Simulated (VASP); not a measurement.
# CdHg3 (Fm-3m) in VASP: further runs

Runs on CdHg3. Level: PBEsol+D4. Tasks: single point.

Everything below comes from runs of VASP 6.6.1. Logs are shortened: lines on timing, memory, paths and dates and some standing lists are left out, and cuts for length are marked.

## Step 1: The cell of the first run

Symmetry: Fm-3m, No. 225, cubic system. Conventional cell: a = 7.346 Å, b = 7.346 Å, c = 7.346 Å, α = 90.00°, β = 90.00°, γ = 90.00°. Within 4.2 Å of Cd (site symmetry m-3m) lie 14 Hg at 3.18 to 3.67 Å. Hg (site symmetry -43m) has 4 Cd at 3.18 Å and 10 Hg at 3.18 to 3.67 Å within 4.2 Å. Within 4.2 Å of Hg (site symmetry m-3m) lie 8 Hg at 3.18 Å and 6 Cd at 3.67 Å.

## Step 2: Single point, PBEsol+D4

Input file INCAR:

```
PREC     = Accurate       # precision mode
ENCUT    = 520            # plane-wave cutoff, eV
EDIFF    = 1E-6           # SCF threshold, eV
ISMEAR   = -1             # smearing method
SIGMA    = 0.05           # smearing width, eV
LREAL    = F              # projectors in reciprocal space
LASPH    = T              # aspherical terms in the spheres
NELM     = 80             # most SCF steps
ALGO     = Normal         # electronic algorithm
ISIF     = 2              # what is computed and relaxed
LWAVE    = F              # write WAVECAR
LCHARG   = T              # write CHGCAR
GGA      = PS             # functional
IVDW     = 13             # dispersion correction
LELF     = T              # ELF
LVHAR    = T            
NBANDS   = 32             # bands
```

Input file KPOINTS:

```
Automatic mesh
0
Gamma
  5 5 5
```

Input file POSCAR:

```
CdHg3
1.0
    5.1942300000      0.0000000000      0.0000000000
    2.5971150000      4.4983351331      0.0000000000
    2.5971150000      1.4994450444      4.2410710356
Cd Hg
1 3
Direct
    0.0000000000      0.0000000000      0.0000000000
    0.2500000000      0.2500000000      0.2500000000
    0.7500000000      0.7500000000      0.7500000000
    0.5000000000      0.5000000000      0.5000000000
```

Potentials or basis: VASP PAW PBE potentials, release 64 (Cd, Hg).

The run is started by

```console
$ cat potpaw_PBE.64/Cd/POTCAR potpaw_PBE.64/Hg/POTCAR > POTCAR
$ mpirun -np 1 vasp_std > vasp.out
```

OUTCAR:

```text
PREC = Accurate
   ENCUT = 520
   EDIFF = 1E-6
   ISMEAR = -1
   LREAL = F
   LASPH = T
   NELM = 80
   ISIF = 2
   GGA = PS
   IVDW = 13

 ion  position               nearest neighbor table
   1  0.000  0.000  0.000-   3 3.18   2 3.18   3 3.18   2 3.18   2 3.18   3 3.18   3 3.18   2 3.18
                             4 3.67   4 3.67   4 3.67   4 3.67   4 3.67   4 3.67
   2  0.250  0.250  0.250-   1 3.18   4 3.18   1 3.18   4 3.18   1 3.18   4 3.18   1 3.18   4 3.18
                             3 3.67   3 3.67   3 3.67   3 3.67   3 3.67   3 3.67
   3  0.750  0.750  0.750-   4 3.18   1 3.18   4 3.18   1 3.18   1 3.18   4 3.18   4 3.18   1 3.18
                             2 3.67   2 3.67   2 3.67   2 3.67   2 3.67   2 3.67
   4  0.500  0.500  0.500-   2 3.18   3 3.18   2 3.18   3 3.18   2 3.18   3 3.18   2 3.18   3 3.18
                             1 3.67   1 3.67   1 3.67   1 3.67   1 3.67   1 3.67

  LATTYP: Found a face centered cubic cell.
 ALAT       =     7.3457505121

  Lattice vectors:

 A1 = (   5.1942300000,   0.0000000000,   0.0000000000)
 A2 = (   2.5971150000,   4.4983351331,   0.0000000000)
 A3 = (   2.5971150000,   1.4994450444,   4.2410710356)

Analysis of symmetry for initial positions (statically):
=====================================================================
 Subroutine PRICEL returns:
 Original cell was already a primitive cell.

 Routine SETGRP: Setting up the symmetry group for a
 face centered cubic supercell.

 Subroutine GETGRP returns: Found 48 space group operations
 (whereof 48 operations were pure point group operations)
 out of a pool of 48 trial point group operations.

The static configuration has the point symmetry O_h .

Analysis of symmetry for dynamics (positions and initial velocities):
=====================================================================
 Subroutine PRICEL returns:
 Original cell was already a primitive cell.

 Routine SETGRP: Setting up the symmetry group for a
 face centered cubic supercell.

 Subroutine GETGRP returns: Found 48 space group operations
 (whereof 48 operations were pure point group operations)
 out of a pool of 48 trial point group operations.

The dynamic configuration has the point symmetry O_h .

 Subroutine INISYM returns: Found 48 space group operations
 (whereof 48 operations are pure point group operations),
 and found     1 'primitive' translations

----------------------------------------------------------------------------------------

                                     Primitive cell

  volume of cell :      99.0943

  direct lattice vectors                    reciprocal lattice vectors
     5.194230000  0.000000000  0.000000000     0.192521317 -0.111152234 -0.078596499
     2.597115000  4.498335133  0.000000000     0.000000000  0.222304468 -0.078596499
     2.597115000  1.499445044  4.241071036     0.000000000  0.000000000  0.235789496

  length of vectors
     5.194230000  5.194230000  5.194230000     0.235789496  0.235789496  0.235789496

  position of ions in fractional coordinates (direct lattice)
     0.000000000  0.000000000  0.000000000
     0.250000000  0.250000000  0.250000000
     0.750000000  0.750000000  0.750000000
     0.500000000  0.500000000  0.500000000

  ion indices of the primitive-cell ions
   primitive index   ion index
                 1           1
                 2           2
                 3           3
                 4           4

----------------------------------------------------------------------------------------

 KPOINTS: Automatic mesh

Automatic generation of k-mesh.
 Grid dimensions read from file:
 generate k-points for:    5    5    5

 Generating k-lattice:

  Cartesian coordinates                     Fractional coordinates (reciprocal lattice)
     0.038504263 -0.022230447 -0.015719300     0.200000000  0.000000000  0.000000000
     0.000000000  0.044460894 -0.015719300     0.000000000  0.200000000  0.000000000
     0.000000000  0.000000000  0.047157899     0.000000000  0.000000000  0.200000000

  Length of vectors
     0.047157899  0.047157899  0.047157899

  Shift w.r.t. Gamma in fractional coordinates (k-lattice)
     0.000000000  0.000000000  0.000000000

 Subroutine IBZKPT returns following result:
 ===========================================

 Found     10 irreducible k-points:

 Following reciprocal coordinates:
            Coordinates               Weight
  0.000000  0.000000  0.000000      1.000000
  0.200000 -0.000000  0.000000      8.000000
  0.400000 -0.000000  0.000000      8.000000
  0.200000  0.200000  0.000000      6.000000
  0.400000  0.200000  0.000000     24.000000
 -0.400000  0.200000  0.000000     24.000000
 -0.200000  0.200000  0.000000     12.000000
  0.400000  0.400000  0.000000      6.000000
 -0.400000  0.400000 -0.000000     12.000000
 -0.400000  0.400000  0.200000     24.000000
   k-points           NKPTS =     10   k-points in BZ     NKDIM =     10   number of bands    NBANDS=     32
   number of dos      NEDOS =    301   number of ions     NIONS =      4
   total plane-waves  NPLWV =  64000
   dimension x,y,z NGX =    40 NGY =   40 NGZ =   40
   dimension x,y,z NGXF=    80 NGYF=   80 NGZF=   80
   ions per type =               1   3
   NGX,Y,Z   is equivalent  to a cutoff of  12.80, 12.80, 12.80 a.u.
   NGXF,Y,Z  is equivalent  to a cutoff of  25.60, 25.60, 25.60 a.u.
 SYSTEM =  unknown system
   PREC   = accura    normal or accurate (medium, high low for compatibility)
   ISTART =      0    job   : 0-new  1-cont  2-samecut
   ICHARG =      2    charge: 1-file 2-atom 10-const
   ISPIN  =      1    spin polarized calculation?
   LNONCOLLINEAR =      F non collinear calculations
   LSORBIT =      F    spin-orbit coupling
   LASPH  =      T    aspherical Exc in radial PAW
   ENCUT  =  520.0 eV  38.22 Ry    6.18 a.u.   9.66  9.66  9.66*2*pi/ulx,y,z
   NELM   =     80;   NELMIN=  2; NELMDL= -5     # of ELM steps
   EDIFF  = 0.1E-05   stopping-criterion for ELM
   LREAL  =      F    real-space projection
   EDIFFG = 0.1E-04   stopping-criterion for IOM
   NSW    =      0    number of steps for IOM
   IBRION =     -1    ionic relax: 0-MD 1-quasi-New 2-CG
   NFREE  =      0    steps in history (QN), initial steepest desc. (CG)
   ISIF   =      2    stress and relaxation
   ISYM   =      2    0-nonsym 1-usesym 2-fastsym
   POTIM  = 0.5000    time-step for ionic-motion
   TEBEG  =    0.0;   TEEND  =   0.0 temperature during run
   PSTRESS=    0.0 pullay stress
   NELECT =      48.0000    total number of electrons
   NUPDOWN=      -1.0000    fix difference up-down
   EMIN   =  10.00;   EMAX   =-10.00  energy-range for DOS
   EFERMI =   0.00;   METHOD = LEGACY
   ISMEAR =    -1;   SIGMA  =   0.05  broadening in eV -4-tet -1-fermi 0-gaus
   EFERMI_NEDOS =   21; number of points for ismear=-14 and -15
   IALGO  =     38    algorithm
   IMIX   =      4    mixing-type and parameters
     AMIX     =   0.40;   BMIX     =  1.00
     AMIX_MAG =   1.60;   BMIX_MAG =  1.00
  volume/ion in A,a.u.               =      24.77       167.18
  Fermi-wavevector in a.u.,A,eV,Ry     =   1.285698  2.429617 22.490704  1.653020
  Thomas-Fermi vector in A             =   2.417817
   LORBIT       =      0    0 simple, 1 ext, 2 COOP (PROOUT), +10 PAW based schemes
   GGA     = PS    functional components
   LHFCALC =     F    Hartree Fock is set to
   AEXX    =    0.0000 exact exchange contribution
   IVDW    =    13    specifies the selected vdW correction
   LEPSILON=     F    determine dielectric tensor
   LRPA    =     F    only Hartree local field effects (RPA)
 non-spin polarized calculation
  energy-cutoff  :      520.00
  volume of cell :       99.09
 maximum number of plane-waves:      2685
   NGX = 19   NGY = 19   NGZ = 19

 number of electron      48.0000005 magnetization

 Free energy of the ion-electron system (eV)
  ---------------------------------------------------
  ext. energy  EPLUGINS =         0.00000000
  ---------------------------------------------------
  free energy    TOTEN  =        -2.72202346 eV

  energy without entropy =       -2.70745476  energy(sigma->0) =       -2.71473911

 E-fermi :   2.0165     XC(G=0): -10.7142

 val. band max:        1.9724591051   @ k =   0.0000   0.0000   0.0000
 cond. band min:       2.0238718202   @ k =   0.4000   0.2000   0.0000
 fundamental gap:      0.0514127152
 Fermi energy:         2.0165194658

 k-point     1 :       0.0000    0.0000    0.0000
  band No.  band energies     occupation
      1      -6.4835      2.00000
      2      -6.4835      2.00000
      3      -6.4512      2.00000
      4      -6.4512      2.00000
      5      -6.4512      2.00000
      6      -6.4471      2.00000
[... 24 lines left out ...]
     31       5.7826      0.00000
     32       5.7826      0.00000

 k-point     2 :       0.2000   -0.0000    0.0000
  band No.  band energies     occupation
      1      -6.4895      2.00000
      2      -6.4554      2.00000
      3      -6.4554      2.00000
      4      -6.4450      2.00000
      5      -6.4450      2.00000
      6      -6.0629      2.00000
[... 24 lines left out ...]
     31       6.9143      0.00000
     32       8.7092      0.00000

 k-point     3 :       0.4000   -0.0000    0.0000
  band No.  band energies     occupation
      1      -6.5124      2.00000
      2      -6.4606      2.00000
      3      -6.4606      2.00000
      4      -6.3858      2.00000
      5      -6.3858      2.00000
      6      -5.2444      2.00000
[... 24 lines left out ...]
     31       9.1651      0.00000
     32      10.1820      0.00000

 k-point     4 :       0.2000    0.2000    0.0000
  band No.  band energies     occupation
      1      -6.4930      2.00000
      2      -6.4573      2.00000
      3      -6.4573      2.00000
      4      -6.4478      2.00000
      5      -6.4376      2.00000
      6      -5.9468      2.00000
[... 24 lines left out ...]
     31       7.6482      0.00000
     32       8.2365      0.00000

 k-point     5 :       0.4000    0.2000    0.0000
  band No.  band energies     occupation
      1      -6.5292      2.00000
      2      -6.4774      2.00000
      3      -6.4611      2.00000
      4      -6.4235      2.00000
      5      -6.3869      2.00000
      6      -5.3030      2.00000
[... 24 lines left out ...]
     31      10.0485      0.00000
     32      10.4949      0.00000

 k-point     6 :      -0.4000    0.2000    0.0000
  band No.  band energies     occupation
      1      -6.5177      2.00000
      2      -6.4939      2.00000
      3      -6.4614      2.00000
      4      -6.4109      2.00000
      5      -6.3656      2.00000
      6      -5.2517      2.00000
[... 24 lines left out ...]
     31       8.8290      0.00000
     32      11.6069      0.00000

 k-point     7 :      -0.2000    0.2000    0.0000
  band No.  band energies     occupation
      1      -6.5037      2.00000
      2      -6.4906      2.00000
      3      -6.4583      2.00000
      4      -6.4213      2.00000
      5      -6.3990      2.00000
      6      -5.5343      2.00000
[... 24 lines left out ...]
     31       9.5545      0.00000
     32      10.3470      0.00000

 k-point     8 :       0.4000    0.4000    0.0000
  band No.  band energies     occupation
      1      -6.5889      2.00000
      2      -6.4762      2.00000
      3      -6.4620      2.00000
      4      -6.4620      2.00000
      5      -6.3617      2.00000
      6      -5.3129      2.00000
[... 24 lines left out ...]
     31      10.2361      0.00000
     32      10.9858      0.00000

 k-point     9 :      -0.4000    0.4000   -0.0000
  band No.  band energies     occupation
      1      -6.5768      2.00000
      2      -6.4731      2.00000
      3      -6.4676      2.00000
      4      -6.4621      2.00000
      5      -6.3505      2.00000
      6      -5.2604      2.00000
[... 24 lines left out ...]
     31      10.3304      0.00000
     32      11.4145      0.00000

 k-point    10 :      -0.4000    0.4000    0.2000
  band No.  band energies     occupation
      1      -6.5372      2.00000
      2      -6.5019      2.00000
      3      -6.4564      2.00000
      4      -6.4424      2.00000
      5      -6.3593      2.00000
      6      -5.2521      2.00000
[... 24 lines left out ...]
     31       9.2982      0.00000
     32      10.7088      0.00000

------------------------ aborting loop because EDIFF is reached ----------------------------------------

  DFT-D4 for vdW energy calculation

  Edisp (eV):   -0.95981

  FORCE on cell =-STRESS in cart. coord.  units (eV):
  Direction    XX          YY          ZZ          XY          YZ          ZX
  --------------------------------------------------------------------------------------
  -------------------------------------------------------------------------------------
  Total      -2.05192    -2.05192    -2.05192    -0.00000    -0.00000    -0.00000
  in kB     -33.17590   -33.17590   -33.17590    -0.00000    -0.00000    -0.00000
  external pressure =      -33.18 kB  Pullay stress =        0.00 kB

 VOLUME and BASIS-vectors are now :
 -----------------------------------------------------------------------------
  energy-cutoff  :      520.00
  volume of cell :       99.09
      direct lattice vectors                 reciprocal lattice vectors
     5.194230000  0.000000000  0.000000000     0.192521317 -0.111152234 -0.078596499
     2.597115000  4.498335133  0.000000000     0.000000000  0.222304468 -0.078596499
     2.597115000  1.499445044  4.241071036     0.000000000  0.000000000  0.235789496

 POSITION                                       TOTAL-FORCE (eV/Angst)
 -----------------------------------------------------------------------------------
      0.00000      0.00000      0.00000        -0.000000     -0.000000      0.000000
      2.59712      1.49945      1.06027        -0.000000     -0.000000     -0.000000
      7.79134      4.49834      3.18080         0.000000      0.000000      0.000000
      5.19423      2.99889      2.12054        -0.000000     -0.000000      0.000000
 -----------------------------------------------------------------------------------
    total drift:                                0.000000     -0.000000     -0.000000

  FREE ENERGIE OF THE ION-ELECTRON SYSTEM (eV)
  ---------------------------------------------------
  free  energy   TOTEN  =        -3.6818366375 eV

  energy  without entropy=       -3.6672679385  energy(sigma->0) =       -3.67455229
```

It took 41 s on 1 thread of Intel Xeon Platinum 8259CL at 2.50GHz (Skylake/Cascade Lake), shared host; peak memory 0.25 GiB.

Results:

| Item | Value |
| --- | --- |
| Free energy | -3.6818 eV |
| Pressure | -3.3 GPa |
| Band gap on the k mesh | zero (band 24 reaches 5.02 eV, above the bottom of band 25 at 0.99 eV) |
| Dispersion energy per atom | -0.240 eV |

Caveat: the PAW data sets were made with another functional, which shifts forces and pressure a little; spin-orbit coupling is left out, which moves the levels of the heavy elements; pairwise dispersion overbinds metals, which lowers pressure and volume.

## Step 3: Single point, PBEsol+D4

Input file INCAR:

```
SYSTEM = CdHg3
ALGO = Normal ; EDIFF = 1E-6
ENCUT = 520 ; GGA = PS
ISIF = 2 ; ISMEAR = -1
IVDW = 13 ; LASPH = .TRUE.
LCHARG = .FALSE. ; LREAL = .FALSE.
LWAVE = .FALSE. ; NBANDS = 32
NELM = 60 ; PREC = Accurate
SIGMA = 0.05
```

Input file KPOINTS:

```
k-points
0
G
  5 5 5
  0 0 0
```

POSCAR is that of step 2.

Potentials or basis: VASP PAW PBE potentials, release 64 (Cd, Hg).

The run is started by

```console
$ cat potpaw_PBE.64/Cd/POTCAR potpaw_PBE.64/Hg/POTCAR > POTCAR
$ mpirun -np 1 vasp_std > vasp.out
```

It took 35 s on 1 thread of Intel Xeon Platinum 8259CL at 2.50GHz (Skylake/Cascade Lake), shared host; peak memory 0.25 GiB.

Results (log left out):

| Property | Result |
| --- | --- |
| Free energy | -3.6818 eV |
| Pressure | -3.3 GPa |
| Band gap on the k mesh | zero (band 24 reaches 5.02 eV, above the bottom of band 25 at 0.99 eV) |
| Dispersion energy per atom | -0.240 eV |

Levels at points of the mesh, in eV from the Fermi level:
| k point | band 20 | band 21 | band 22 | band 23 | band 24 | band 25 | band 26 | band 27 |
| --- | --- | --- | --- | --- | --- | --- | --- | --- |
| (0.00, 0.00, 0.00) | -5.88 | -5.88 | -0.84 | -0.04 | 3.01 | 3.01 | 3.01 | 3.30 |

Caveat: the PAW data sets were made with another functional, which shifts forces and pressure a little; spin-orbit coupling is left out, which moves the levels of the heavy elements; pairwise dispersion overbinds metals, which lowers pressure and volume.
